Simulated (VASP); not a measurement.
# MgO (P-6m2) in VASP: single point with r2SCAN

Aim: the single point of MgO with r2SCAN.

All numbers are computed with VASP 6.6.1; they aren't measurements. Logs are shortened: lines on timing, memory, paths and dates and some standing lists are left out, and cuts for length are marked.

**1. The structure**

The structure is hexagonal, space group P-6m2 (No. 187). The conventional cell has a = 2.841 Å, b = 2.841 Å, c = 2.604 Å, α = 90.00°, β = 90.00°, γ = 120.00°. Mg (site symmetry -6m2) is surrounded by 6 O at 2.09 Å. O (site symmetry -6m2) is surrounded by 6 Mg at 2.09 Å.

Measurements of this composition are mostly on another form, of space group No. 225.

**2. Single point, r2SCAN**

Contents of POSCAR:

```
MgO
1.0
    2.8407372833     -0.0000002791      0.0000000000
   -1.4203683999      2.4601507924      0.0000000000
    0.0000000000      0.0000000000      2.6036906143
Mg O
1 1
Direct
    0.0000000000      0.0000000000      0.0000000000
    0.3333333333      0.6666666667      0.5000000000
```

Contents of INCAR.step1:

```
PREC = Accurate ; ENCUT = 520
ISMEAR = 0 ; SIGMA = 0.01
LREAL = False ; LASPH = True
NELM = 100 ; NBANDS = 11
GGA = PE ; ALGO = Normal
EDIFF = 1E-4 ; LWAVE = True
LCHARG = False
```

Contents of INCAR.step2:

```
PREC = Accurate ; ENCUT = 520
EDIFF = 1E-7 ; ISMEAR = 0
SIGMA = 0.01 ; LREAL = False
LASPH = True ; NELM = 100
ALGO = Normal ; ISIF = 2
LWAVE = False ; LCHARG = False
METAGGA = R2SCAN ; LMIXTAU = True
NBANDS = 11 ; ISTART = 1
```

Contents of KPOINTS:

```
Automatic mesh
0
Gamma
  9 9 8
```

Potentials or basis: VASP PAW PBE potentials, release 64 (Mg, O).

On the command line:

```sh
> cat potpaw_PBE.64/Mg/POTCAR potpaw_PBE.64/O/POTCAR > POTCAR
> cp INCAR.step1 INCAR
> mpirun -np 1 vasp_std > vasp.out
> cp INCAR.step2 INCAR
> mpirun -np 1 vasp_std > vasp.out
```

OUTCAR:

```text
PREC = Accurate
   ENCUT = 520
   EDIFF = 1E-7
   ISMEAR = 0
   LREAL = False
   LASPH = True
   NELM = 100
   ISIF = 2
   METAGGA = R2SCAN
   ISTART = 1

 ion  position               nearest neighbor table
   1  0.000  0.000  0.000-   2 2.09   2 2.09   2 2.09   2 2.09   2 2.09   2 2.09
   2  0.333  0.667  0.500-   1 2.09   1 2.09   1 2.09   1 2.09   1 2.09   1 2.09

  LATTYP: Found a hexagonal cell.
 ALAT       =     2.8407372833
 C/A-ratio  =     0.9165545260

  Lattice vectors:

 A1 = (   2.8407372833,  -0.0000002791,   0.0000000000)
 A2 = (  -1.4203683999,   2.4601507924,   0.0000000000)
 A3 = (   0.0000000000,   0.0000000000,   2.6036906143)

Analysis of symmetry for initial positions (statically):
=====================================================================
 Subroutine PRICEL returns:
 Original cell was already a primitive cell.

 Routine SETGRP: Setting up the symmetry group for a
 hexagonal supercell.

 Subroutine GETGRP returns: Found 12 space group operations
 (whereof 12 operations were pure point group operations)
 out of a pool of 24 trial point group operations.

The static configuration has the point symmetry D_3h.

Analysis of symmetry for dynamics (positions and initial velocities):
=====================================================================
 Subroutine PRICEL returns:
 Original cell was already a primitive cell.

 Routine SETGRP: Setting up the symmetry group for a
 hexagonal supercell.

 Subroutine GETGRP returns: Found 12 space group operations
 (whereof 12 operations were pure point group operations)
 out of a pool of 24 trial point group operations.

The dynamic configuration has the point symmetry D_3h.

 Subroutine INISYM returns: Found 12 space group operations
 (whereof 12 operations are pure point group operations),
 and found     1 'primitive' translations

----------------------------------------------------------------------------------------

                                     Primitive cell

  volume of cell :      18.1963

  direct lattice vectors                    reciprocal lattice vectors
     2.840737283 -0.000000279  0.000000000     0.352021309  0.203239551  0.000000000
    -1.420368400  2.460150792  0.000000000     0.000000040  0.406479172  0.000000000
     0.000000000  0.000000000  2.603690614     0.000000000  0.000000000  0.384070210

  length of vectors
     2.840737283  2.840737283  2.603690614     0.406479172  0.406479172  0.384070210

  position of ions in fractional coordinates (direct lattice)
     0.000000000  0.000000000  0.000000000
     0.333333333  0.666666667  0.500000000

  ion indices of the primitive-cell ions
   primitive index   ion index
                 1           1
                 2           2

----------------------------------------------------------------------------------------

 KPOINTS: Automatic mesh

Automatic generation of k-mesh.
 Grid dimensions read from file:
 generate k-points for:    9    9    8

 Generating k-lattice:

  Cartesian coordinates                     Fractional coordinates (reciprocal lattice)
     0.039113479  0.022582172  0.000000000     0.111111111 -0.000000000  0.000000000
     0.000000004  0.045164352  0.000000000     0.000000000  0.111111111  0.000000000
     0.000000000  0.000000000  0.048008776     0.000000000  0.000000000  0.125000000

  Length of vectors
     0.045164352  0.045164352  0.048008776

  Shift w.r.t. Gamma in fractional coordinates (k-lattice)
     0.000000000  0.000000000  0.000000000

 Subroutine IBZKPT returns following result:
 ===========================================

 Found     60 irreducible k-points:

 Following reciprocal coordinates:
            Coordinates               Weight
  0.000000  0.000000  0.000000      1.000000
  0.111111  0.000000  0.000000      6.000000
  0.222222 -0.000000  0.000000      6.000000
  0.333333 -0.000000  0.000000      6.000000
  0.444444 -0.000000  0.000000      6.000000
  0.111111  0.111111  0.000000      6.000000
[... 16 lines left out ...]
  0.333333  0.222222  0.125000     24.000000
  0.333333  0.333333  0.125000      4.000000
 [... further k-points ...]
   k-points           NKPTS =     60   k-points in BZ     NKDIM =     60   number of bands    NBANDS=     11
   number of dos      NEDOS =    301   number of ions     NIONS =      2
   total plane-waves  NPLWV =  11520
   dimension x,y,z NGX =    24 NGY =   24 NGZ =   20
   dimension x,y,z NGXF=    48 NGYF=   48 NGZF=   40
   ions per type =               1   1
   NGX,Y,Z   is equivalent  to a cutoff of  14.05, 14.05, 12.77 a.u.
   NGXF,Y,Z  is equivalent  to a cutoff of  28.09, 28.09, 25.54 a.u.
 SYSTEM =  unknown system
   PREC   = accura    normal or accurate (medium, high low for compatibility)
   ISTART =      1    job   : 0-new  1-cont  2-samecut
   ICHARG =      0    charge: 1-file 2-atom 10-const
   ISPIN  =      1    spin polarized calculation?
   LNONCOLLINEAR =      F non collinear calculations
   LSORBIT =      F    spin-orbit coupling
   LASPH  =      T    aspherical Exc in radial PAW
   ENCUT  =  520.0 eV  38.22 Ry    6.18 a.u.   5.28  5.28  4.84*2*pi/ulx,y,z
   NELM   =    100;   NELMIN=  2; NELMDL=  0     # of ELM steps
   EDIFF  = 0.1E-06   stopping-criterion for ELM
   LREAL  =      F    real-space projection
   EDIFFG = 0.1E-05   stopping-criterion for IOM
   NSW    =      0    number of steps for IOM
   IBRION =     -1    ionic relax: 0-MD 1-quasi-New 2-CG
   NFREE  =      0    steps in history (QN), initial steepest desc. (CG)
   ISIF   =      2    stress and relaxation
   ISYM   =      2    0-nonsym 1-usesym 2-fastsym
   POTIM  = 0.5000    time-step for ionic-motion
   TEBEG  =    0.0;   TEEND  =   0.0 temperature during run
   PSTRESS=    0.0 pullay stress
   NELECT =       8.0000    total number of electrons
   NUPDOWN=      -1.0000    fix difference up-down
   EMIN   =  10.00;   EMAX   =-10.00  energy-range for DOS
   EFERMI =   0.00;   METHOD = LEGACY
   ISMEAR =     0;   SIGMA  =   0.01  broadening in eV -4-tet -1-fermi 0-gaus
   EFERMI_NEDOS =   21; number of points for ismear=-14 and -15
   IALGO  =     38    algorithm
   IMIX   =      4    mixing-type and parameters
     AMIX     =   0.40;   BMIX     =  1.00
     AMIX_MAG =   1.60;   BMIX_MAG =  1.00
  volume/ion in A,a.u.               =       9.10        61.40
  Fermi-wavevector in a.u.,A,eV,Ry     =   1.244832  2.352392 21.083682  1.549607
  Thomas-Fermi vector in A             =   2.379081
   LORBIT       =      0    0 simple, 1 ext, 2 COOP (PROOUT), +10 PAW based schemes
   METAGGA = R2SCAN    functional components
   LHFCALC =     F    Hartree Fock is set to
   AEXX    =    0.0000 exact exchange contribution
   IVDW    =     0    specifies the selected vdW correction
   LEPSILON=     F    determine dielectric tensor
   LRPA    =     F    only Hartree local field effects (RPA)
 non-spin polarized calculation
 Gauss-broadening in eV      SIGMA  =   0.01
  energy-cutoff  :      520.00
  volume of cell :       18.20
 maximum number of plane-waves:       501
 NGX is ok and might be reduce to    24
   NGX = 11   NGY = 11   NGZ =  9

 number of electron       8.0000003 magnetization

 Free energy of the ion-electron system (eV)
  ---------------------------------------------------
  ext. energy  EPLUGINS =         0.00000000
  ---------------------------------------------------
  free energy    TOTEN  =       -15.38483012 eV

  energy without entropy =      -15.38483012  energy(sigma->0) =      -15.38483012

 E-fermi :   3.7820     XC(G=0): -11.7033

 val. band max:        3.6548012746   @ k =   0.3333   0.3333   0.0000
 cond. band min:       8.2306456207   @ k =   0.0000   0.0000   0.0000
 fundamental gap:      4.5758443461
 Fermi energy:         3.7820095398

 k-point     1 :       0.0000    0.0000    0.0000
  band No.  band energies     occupation
      1     -15.2280      2.00000
      2       3.0230      2.00000
      3       3.0230      2.00000
      4       3.2139      2.00000
      5       8.2306      0.00000
      6      16.8891      0.00000
      7      21.1823      0.00000
      8      21.1823      0.00000
      9      26.0074      0.00000
     10      27.4237      0.00000
     11      29.2284      0.00000

 k-point     2 :       0.1111    0.0000    0.0000
  band No.  band energies     occupation
      1     -15.1032      2.00000
      2       2.2300      2.00000
      3       2.9211      2.00000
      4       3.2566      2.00000
      5       8.9455      0.00000
      6      17.0074      0.00000
      7      19.9542      0.00000
      8      21.5824      0.00000
      9      27.1033      0.00000
     10      27.5269      0.00000
     11      29.4104      0.00000

 k-point     3 :       0.2222   -0.0000    0.0000
  band No.  band energies     occupation
      1     -14.7680      2.00000
      2       0.6950      2.00000
      3       2.6747      2.00000
      4       3.3675      2.00000
      5      10.2498      0.00000
      6      16.6579      0.00000
      7      19.1618      0.00000
      8      22.5741      0.00000
      9      26.2577      0.00000
     10      27.3453      0.00000
     11      30.1110      0.00000

 k-point     4 :       0.3333   -0.0000    0.0000
  band No.  band energies     occupation
      1     -14.3495      2.00000
      2      -0.7144      2.00000
      3       2.4122      2.00000
      4       3.4990      2.00000
      5      11.2384      0.00000
      6      16.1127      0.00000
      7      19.1434      0.00000
      8      23.6048      0.00000
      9      25.2741      0.00000
     10      27.2904      0.00000
     11      31.7323      0.00000
[... 239 lines left out ...]
 k-point    22 :       0.2222    0.2222    0.1250
  band No.  band energies     occupation
      1     -14.0381      2.00000
      2      -0.5656      2.00000
      3       1.4961      2.00000
      4       2.8054      2.00000
      5      12.4149      0.00000
      6      16.4124      0.00000
      7      19.6252      0.00000
      8      21.7683      0.00000
      9      24.5340      0.00000
     10      26.8052      0.00000
     11      31.3666      0.00000

 k-point    23 :       0.3333    0.2222    0.1250
  band No.  band energies     occupation
      1     -13.8145      2.00000
      2      -0.8442      2.00000
      3       0.8652      2.00000
      4       2.9231      2.00000
      5      12.9142      0.00000
      6      16.7584      0.00000
      7      18.8992      0.00000
      8      22.5553      0.00000
      9      23.6535      0.00000
     10      27.5139      0.00000
     11      30.9698      0.00000

 k-point    24 :       0.3333    0.3333    0.1250
  band No.  band energies     occupation
      1     -13.7373      2.00000
      2      -0.2450      2.00000
      3      -0.1396      2.00000
      4       2.9642      2.00000
      5      13.2701      0.00000
      6      17.4188      0.00000
      7      18.1703      0.00000
      8      23.0780      0.00000
      9      23.1863      0.00000
     10      27.5186      0.00000
     11      30.5679      0.00000

 [... further k-points ...]
[... 5 lines left out ...]
  --------------------------------------------------------------------------------------
  -------------------------------------------------------------------------------------
  Total        1.0605411      1.0605411      1.0223268      0.0000000     -0.0000000     -0.0000000
  in kB       93.3804474     93.3804474     90.0156787      0.0000000     -0.0000000     -0.0000000
  external PRESSURE =      92.2588578 kB  Pullay stress =       0.0000000 kB

 VOLUME and BASIS-vectors are now :
 -----------------------------------------------------------------------------
  energy-cutoff  :      520.00
  volume of cell :       18.20
      direct lattice vectors                 reciprocal lattice vectors
     2.840737283 -0.000000279  0.000000000     0.352021309  0.203239551  0.000000000
    -1.420368400  2.460150792  0.000000000     0.000000040  0.406479172  0.000000000
     0.000000000  0.000000000  2.603690614     0.000000000  0.000000000  0.384070210

 POSITION                                       TOTAL-FORCE (eV/Angst)
 -----------------------------------------------------------------------------------
      0.00000      0.00000      0.00000         0.000000     -0.000000      0.000000
      0.00000      1.64010      1.30185        -0.000000      0.000000      0.000000
 -----------------------------------------------------------------------------------
    total drift:                               -0.000001      0.000001     -0.000000

  FREE ENERGIE OF THE ION-ELECTRON SYSTEM (eV)
  ---------------------------------------------------
  free  energy   TOTEN  =       -15.3848301151 eV

  energy  without entropy=      -15.3848301151  energy(sigma->0) =      -15.38483012
```

It took 31 s on 1 thread of AMD EPYC 9R45 (Zen 5), shared host; peak memory 0.11 GiB.

Results:

```
Free energy            : -15.3848 eV
Pressure               : 9.2 GPa
Band gap on the k mesh : 4.58 eV, indirect (least direct gap 5.02 eV)
```

Levels at points of the mesh, in eV from the valence-band top:
```tsv
k point	band 1	band 2	band 3	band 4	band 5	band 6	band 7	band 8	band 9
(0.00, 0.00, 0.00)	-18.88	-0.63	-0.63	-0.44	4.58	13.23	17.53	17.53	22.35
(0.00, 0.00, 0.50)	-17.64	-5.81	-0.07	-0.07	10.17	10.76	19.38	19.38	20.45
```

Caveat: the PAW data sets were made with another functional, which shifts forces and pressure a little; an odd mesh through Γ misses points on the zone boundary, where band edges often lie.
